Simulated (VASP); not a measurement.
# NbW (P1) in VASP: electric field gradients with LDA

Aim: the electric field gradients of NbW with LDA.

All numbers are computed with VASP 6.6.1; they aren't measurements. Logs are shortened: lines on timing, memory, paths and dates and some standing lists are left out, and cuts for length are marked.

**1. The crystal as given**

The typed cell holds 2 atoms: a = 2.789 Å, b = 2.760 Å, c = 4.657 Å, α = 90.56°, β = 89.23°, γ = 107.98°.

The cell comes from a database or a generator and needn't be the stable form of this composition.

**2. Electric field gradients, LDA**

Contents of INCAR:

```
SYSTEM = NbW
ALGO = Normal
EDIFF = 1E-8
ENCUT = 520
ISIF = 2
ISMEAR = -1
LASPH = .TRUE.
LCHARG = .FALSE.
LEFG = .TRUE.
LREAL = .FALSE.
LWAVE = .FALSE.
NBANDS = 20
NELM = 100
PREC = Accurate
SIGMA = 0.1
```

Contents of KPOINTS:

```
k-points
0
G
  7 7 4
  0 0 0
```

Contents of POSCAR:

```
NbW
1.0
    1.6438400000     -2.2535000000      0.0190100000
    1.6188600000      2.2357400000     -0.0137500000
    0.0074700000     -0.0331300000      4.6565300000
Nb W
1 1
Direct
    0.0087400000      0.0153600000      0.9999600000
    0.4984800000      0.4872200000      0.4899700000
```

Potentials or basis: VASP PAW LDA potentials, release 64 (Nb_sv, W_sv).

Started as:

```
$ cat potpaw_LDA.64/Nb_sv/POTCAR potpaw_LDA.64/W_sv/POTCAR > POTCAR
$ mpirun -np 1 vasp_std > vasp.out
```

OUTCAR:

```text
SYSTEM = NbW
   EDIFF = 1E-8
   ENCUT = 520
   ISIF = 2
   ISMEAR = -1
   LASPH = .TRUE.
   LREAL = .FALSE.
   NELM = 100
   PREC = Accurate

 ion  position               nearest neighbor table
   1  0.009  0.015  1.000-   2 2.77   2 2.84   2 2.84   2 2.92   2 3.15   2 3.25   2 3.26
   2  0.498  0.487  0.490-   1 2.77   1 2.84   1 2.84   1 2.92   1 3.15   1 3.25   1 3.26

  LATTYP: Found a triclinic cell.
 ALAT       =     2.7894145579
 B/A-ratio  =     1.1696908110
 C/A-ratio  =     1.6694018580
 COS(alpha) =     0.0032549495
 COS(beta)  =     0.0135078920
 COS(gamma) =     0.5937125882

  Lattice vectors:

 A1 = (   1.6438400000,  -2.2535000000,   0.0190100000)
 A2 = (   3.2627000000,  -0.0177600000,   0.0052600000)
 A3 = (   0.0074700000,  -0.0331300000,   4.6565300000)

Analysis of symmetry for initial positions (statically):
=====================================================================
 Subroutine PRICEL returns:
 Original cell was already a primitive cell.

 Routine SETGRP: Setting up the symmetry group for a
 triclinic supercell.

 Subroutine GETGRP returns: Found  1 space group operations
 (whereof  1 operations were pure point group operations)
 out of a pool of  2 trial point group operations.

The static configuration has the point symmetry C_1 .

Analysis of symmetry for dynamics (positions and initial velocities):
=====================================================================
 Subroutine PRICEL returns:
 Original cell was already a primitive cell.

 Routine SETGRP: Setting up the symmetry group for a
 triclinic supercell.

 Subroutine GETGRP returns: Found  1 space group operations
 (whereof  1 operations were pure point group operations)
 out of a pool of  2 trial point group operations.

The dynamic configuration has the point symmetry C_1 .

 Subroutine INISYM returns: Found  1 space group operations
 (whereof  1 operations are pure point group operations),
 and found     1 'primitive' translations

----------------------------------------------------------------------------------------

                                     Primitive cell

  volume of cell :      34.0993

  direct lattice vectors                    reciprocal lattice vectors
     1.643840000 -2.253500000  0.019010000     0.305294580 -0.221071120 -0.002062617
     1.618860000  2.235740000 -0.013750000     0.307714738  0.224475159  0.001103447
     0.007470000 -0.033130000  4.656530000    -0.000337713  0.001565349  0.214763866

  length of vectors
     2.789414558  2.760331522  4.656653846     0.376936964  0.380891946  0.214769836

  position of ions in fractional coordinates (direct lattice)
     0.008740000  0.015360000  0.999960000
     0.498480000  0.487220000  0.489970000

  ion indices of the primitive-cell ions
   primitive index   ion index
                 1           1
                 2           2

----------------------------------------------------------------------------------------

 KPOINTS: k-points

Automatic generation of k-mesh.
 Grid dimensions read from file:
 generate k-points for:    7    7    4

 Generating k-lattice:

  Cartesian coordinates                     Fractional coordinates (reciprocal lattice)
     0.043613511 -0.031581589 -0.000294660     0.142857143  0.000000000  0.000000000
     0.043959248  0.032067880  0.000157635    -0.000000000  0.142857143  0.000000000
    -0.000084428  0.000391337  0.053690966     0.000000000 -0.000000000  0.250000000

  Length of vectors
     0.053848138  0.054413135  0.053692459

  Shift w.r.t. Gamma in fractional coordinates (k-lattice)
     0.000000000  0.000000000  0.000000000

 Subroutine IBZKPT returns following result:
 ===========================================

 Found     99 irreducible k-points:

 Following reciprocal coordinates:
            Coordinates               Weight
  0.000000  0.000000  0.000000      1.000000
  0.142857 -0.000000  0.000000      2.000000
  0.285714  0.000000 -0.000000      2.000000
  0.428571 -0.000000 -0.000000      2.000000
 -0.000000  0.142857 -0.000000      2.000000
  0.142857  0.142857 -0.000000      2.000000
[... 16 lines left out ...]
 -0.428571  0.428571  0.000000      2.000000
 -0.285714  0.428571  0.000000      2.000000
 [... further k-points ...]
   k-points           NKPTS =     99   k-points in BZ     NKDIM =     99   number of bands    NBANDS=     20
   number of dos      NEDOS =    301   number of ions     NIONS =      2
   total plane-waves  NPLWV =  20736
   dimension x,y,z NGX =    24 NGY =   24 NGZ =   36
   dimension x,y,z NGXF=    48 NGYF=   48 NGZF=   72
   ions per type =               1   1
   NGX,Y,Z   is equivalent  to a cutoff of  14.30, 14.45, 12.85 a.u.
   NGXF,Y,Z  is equivalent  to a cutoff of  28.61, 28.91, 25.70 a.u.
 SYSTEM =  NbW
   PREC   = accura    normal or accurate (medium, high low for compatibility)
   ISTART =      0    job   : 0-new  1-cont  2-samecut
   ICHARG =      2    charge: 1-file 2-atom 10-const
   ISPIN  =      1    spin polarized calculation?
   LNONCOLLINEAR =      F non collinear calculations
   LSORBIT =      F    spin-orbit coupling
   LASPH  =      T    aspherical Exc in radial PAW
   ENCUT  =  520.0 eV  38.22 Ry    6.18 a.u.   5.19  5.13  8.66*2*pi/ulx,y,z
   NELM   =    100;   NELMIN=  2; NELMDL= -5     # of ELM steps
   EDIFF  = 0.1E-07   stopping-criterion for ELM
   LREAL  =      F    real-space projection
   EDIFFG = 0.1E-06   stopping-criterion for IOM
   NSW    =      0    number of steps for IOM
   IBRION =     -1    ionic relax: 0-MD 1-quasi-New 2-CG
   NFREE  =      0    steps in history (QN), initial steepest desc. (CG)
   ISIF   =      2    stress and relaxation
   ISYM   =      2    0-nonsym 1-usesym 2-fastsym
   POTIM  = 0.5000    time-step for ionic-motion
   TEBEG  =    0.0;   TEEND  =   0.0 temperature during run
   PSTRESS=    0.0 pullay stress
   NELECT =      27.0000    total number of electrons
   NUPDOWN=      -1.0000    fix difference up-down
   EMIN   =  10.00;   EMAX   =-10.00  energy-range for DOS
   EFERMI =   0.00;   METHOD = LEGACY
   ISMEAR =    -1;   SIGMA  =   0.10  broadening in eV -4-tet -1-fermi 0-gaus
   EFERMI_NEDOS =   21; number of points for ismear=-14 and -15
   IALGO  =     38    algorithm
   IMIX   =      4    mixing-type and parameters
     AMIX     =   0.40;   BMIX     =  1.00
     AMIX_MAG =   1.60;   BMIX_MAG =  1.00
  volume/ion in A,a.u.               =      17.05       115.06
  Fermi-wavevector in a.u.,A,eV,Ry     =   1.514540  2.862066 31.209491  2.293833
  Thomas-Fermi vector in A             =   2.624184
   LORBIT       =      0    0 simple, 1 ext, 2 COOP (PROOUT), +10 PAW based schemes
   GGA     = CA    functional components
   LHFCALC =     F    Hartree Fock is set to
   AEXX    =    0.0000 exact exchange contribution
   IVDW    =     0    specifies the selected vdW correction
   LEPSILON=     F    determine dielectric tensor
   LRPA    =     F    only Hartree local field effects (RPA)
 non-spin polarized calculation
  energy-cutoff  :      520.00
  volume of cell :       34.10
 maximum number of plane-waves:       936
 NGX is ok and might be reduce to    24
   NGX = 11   NGY = 11   NGZ = 17

 number of electron      27.0000000 magnetization

 Free energy of the ion-electron system (eV)
  ---------------------------------------------------
  ext. energy  EPLUGINS =         0.00000000
  ---------------------------------------------------
  free energy    TOTEN  =       -25.41281891 eV

  energy without entropy =      -25.36411409  energy(sigma->0) =      -25.38846650

 E-fermi :  10.7574     XC(G=0): -13.2099

 val. band max:       10.7490958401   @ k =   0.4286   0.1429   0.2500
 cond. band min:      10.7668764846   @ k =   0.1429   0.4286   0.2500
 fundamental gap:      0.0177806445
 Fermi energy:        10.7573667830

 k-point     1 :       0.0000    0.0000    0.0000
  band No.  band energies     occupation
      1     -62.3568      2.00000
      2     -43.2407      2.00000
      3     -26.8852      2.00000
      4     -26.4935      2.00000
      5     -26.2725      2.00000
      6     -19.4721      2.00000
[... 12 lines left out ...]
     19      14.9329      0.00000
     20      16.9875      0.00000
[... 507 lines left out ...]
 k-point    24 :      -0.2857    0.4286    0.0000
  band No.  band energies     occupation
      1     -62.2744      2.00000
      2     -43.0006      2.00000
      3     -27.1278      2.00000
      4     -26.7793      2.00000
      5     -26.7232      2.00000
      6     -19.9142      2.00000
[... 12 lines left out ...]
     19      16.5419      0.00000
     20      20.8978      0.00000

 [... further k-points ...]

------------------------ aborting loop because EDIFF is reached ----------------------------------------

  FORCE on cell =-STRESS in cart. coord.  units (eV):
  Direction    XX          YY          ZZ          XY          YZ          ZX
  --------------------------------------------------------------------------------------
  -------------------------------------------------------------------------------------
  Total       -3.0367604     -1.7025276     -2.6764141      0.1126528      0.3510404      0.0003987
  in kB     -142.6840776    -79.9943167   -125.7529811      5.2930597     16.4938507      0.0187353
  external PRESSURE =    -116.1437918 kB  Pullay stress =       0.0000000 kB

 VOLUME and BASIS-vectors are now :
 -----------------------------------------------------------------------------
  energy-cutoff  :      520.00
  volume of cell :       34.10
      direct lattice vectors                 reciprocal lattice vectors
     1.643840000 -2.253500000  0.019010000     0.305294580 -0.221071120 -0.002062617
     1.618860000  2.235740000 -0.013750000     0.307714738  0.224475159  0.001103447
     0.007470000 -0.033130000  4.656530000    -0.000337713  0.001565349  0.214763866

 POSITION                                       TOTAL-FORCE (eV/Angst)
 -----------------------------------------------------------------------------------
      0.04670     -0.01848      4.65630        -0.341832     -0.205256     -0.467646
      1.61182     -0.05026      2.28434         0.341832      0.205256      0.467646
 -----------------------------------------------------------------------------------
    total drift:                               -0.000012      0.000002     -0.000058

  FREE ENERGIE OF THE ION-ELECTRON SYSTEM (eV)
  ---------------------------------------------------
  free  energy   TOTEN  =       -25.4128189117 eV

  energy  without entropy=      -25.3641140900  energy(sigma->0) =      -25.38846650

 Electric field gradients (V/A^2)
---------------------------------------------------------------------
 ion       V_xx      V_yy      V_zz      V_xy      V_xz      V_yz
---------------------------------------------------------------------
   1       1.273    30.817   -32.090     5.931    -0.577    -4.104
   2      49.966  -119.940    69.974     6.964    -1.601    -3.844
---------------------------------------------------------------------

 Electric field gradients after diagonalization (V/A^2)
 (convention: |V_zz| > |V_xx| > |V_yy|)
----------------------------------------------------------------------
 ion       V_xx      V_yy      V_zz     asymmetry (V_yy - V_xx)/ V_zz
----------------------------------------------------------------------
   1      32.230     0.128   -32.357       0.992
   2      70.204    50.096  -120.300       0.167
----------------------------------------------------------------------

           NMR quadrupolar parameters

 Cq : quadrupolar parameter    Cq=e*Q*V_zz/h
 eta: asymmetry parameters     (V_yy - V_xx)/ V_zz
 Q  : nuclear electric quadrupole moment in mb (millibarn)
----------------------------------------------------------------------
 ion       Cq(MHz)       eta       Q (mb)
----------------------------------------------------------------------
   1      -0.078       0.992       1.000
   2      -0.291       0.167       1.000
----------------------------------------------------------------------
```

It took 25 s on 1 thread of Intel Xeon 6975P-C (Granite Rapids), shared host; peak memory 0.19 GiB.

Results:

```
Free energy            : -25.4128 eV
Pressure               : -11.6 GPa
Largest force          : 0.615 eV/Å
Band gap on the k mesh : none (metal or under the smearing width)
```

Forces in eV/Å, atoms in the order of the input:
```
Nb  -0.342 -0.205 -0.468
W    0.342  0.205  0.468
```

Stress tensor (GPa, compression positive):
```
-14.27   0.53   0.00
  0.53  -8.00   1.65
  0.00   1.65 -12.58
```

Electric field gradients, principal values (V/Å²):
| atom | Vxx | Vyy | Vzz |
| --- | --- | --- | --- |
| 1 Nb | 0.128 | 32.230 | -32.357 |
| 2 W | 50.096 | 70.204 | -120.300 |
